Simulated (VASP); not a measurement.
Crystal: SrSi3Au.

```
Au Sr Si
1.0
    -2.21381    2.21381    4.95485
     2.21381   -2.21381    4.95485
     2.21381    2.21381   -4.95485
Au Sr Si
1 1 3
Direct
  0.63324 0.63324 0.00000
  0.99907 0.99907 0.00000
  0.75583 0.25583 0.50000
  0.25583 0.75583 0.50000
  0.37854 0.37854 0.00000
```

The cell is a database's computed one.

| Quantity | Value |
| --- | --- |
| Program | VASP 6.6.1 |
| Task | relaxation of cell and atoms |
| Functional | BEEF-vdW |
| Potentials or basis | VASP PAW PBE potentials, release 64 (Au, Sr_sv, Si) |
| Cutoff | 600 eV |
| k mesh | 9 × 9 × 9 |
| Occupations | fermi-dirac, width 0.05 eV |
| Spin | no spin polarisation |

At the start: pressure 1.7 GPa; volume 19.43 Å³/atom.

Problem. Where does the relaxation end?

Solution. Over 9 steps the energy falls by 3.7 meV/atom and the volume is 19.80 Å³/atom (+1.9 %); space group I4mm (No. 107, to 0.05 Å).

The path:
| step | energy change (eV) | largest force (eV/Å) | pressure (GPa) | volume (Å³) |
| --- | --- | --- | --- | --- |
| 1 | 0.0000 | 0.1922 | 1.74 | 97.13 |
| 2 | -0.0131 | 0.0696 | -0.76 | 100.12 |
| 3 | -0.0145 | 0.0939 | -0.19 | 99.40 |
| 4 | -0.0165 | 0.0876 | -0.10 | 99.25 |
| 5 | -0.0174 | 0.0807 | 0.02 | 99.09 |
| 6 | -0.0180 | 0.0414 | -0.02 | 99.10 |
| 7 | -0.0183 | 0.0150 | -0.06 | 99.12 |
| 8 | -0.0183 | 0.0045 | 0.07 | 98.96 |
| 9 | -0.0183 | 0.0063 | 0.04 | 98.99 |

Final structure:
```
Au Sr Si
1.0
    -2.21655    2.21655    5.03709
     2.21655   -2.21655    5.03709
     2.21655    2.21655   -5.03709
Au Sr Si
1 1 3
Direct
  0.63005 0.63005 0.00000
  0.00002 0.00002 0.00000
  0.75736 0.25736 0.50000
  0.25736 0.75736 0.50000
  0.37771 0.37771 0.00000
```

Caveat: the PAW data sets were made with another functional, which shifts forces and pressure a little.

The BEEF-vdW cell relaxation behind this (5 atoms in its input) took 21 min (wall time) on one MPI rank of Intel Xeon 6975P-C (Granite Rapids). Launch command: `mpirun -np 1 vasp_std > vasp.out`. The host was shared with other jobs, which can slow a run.
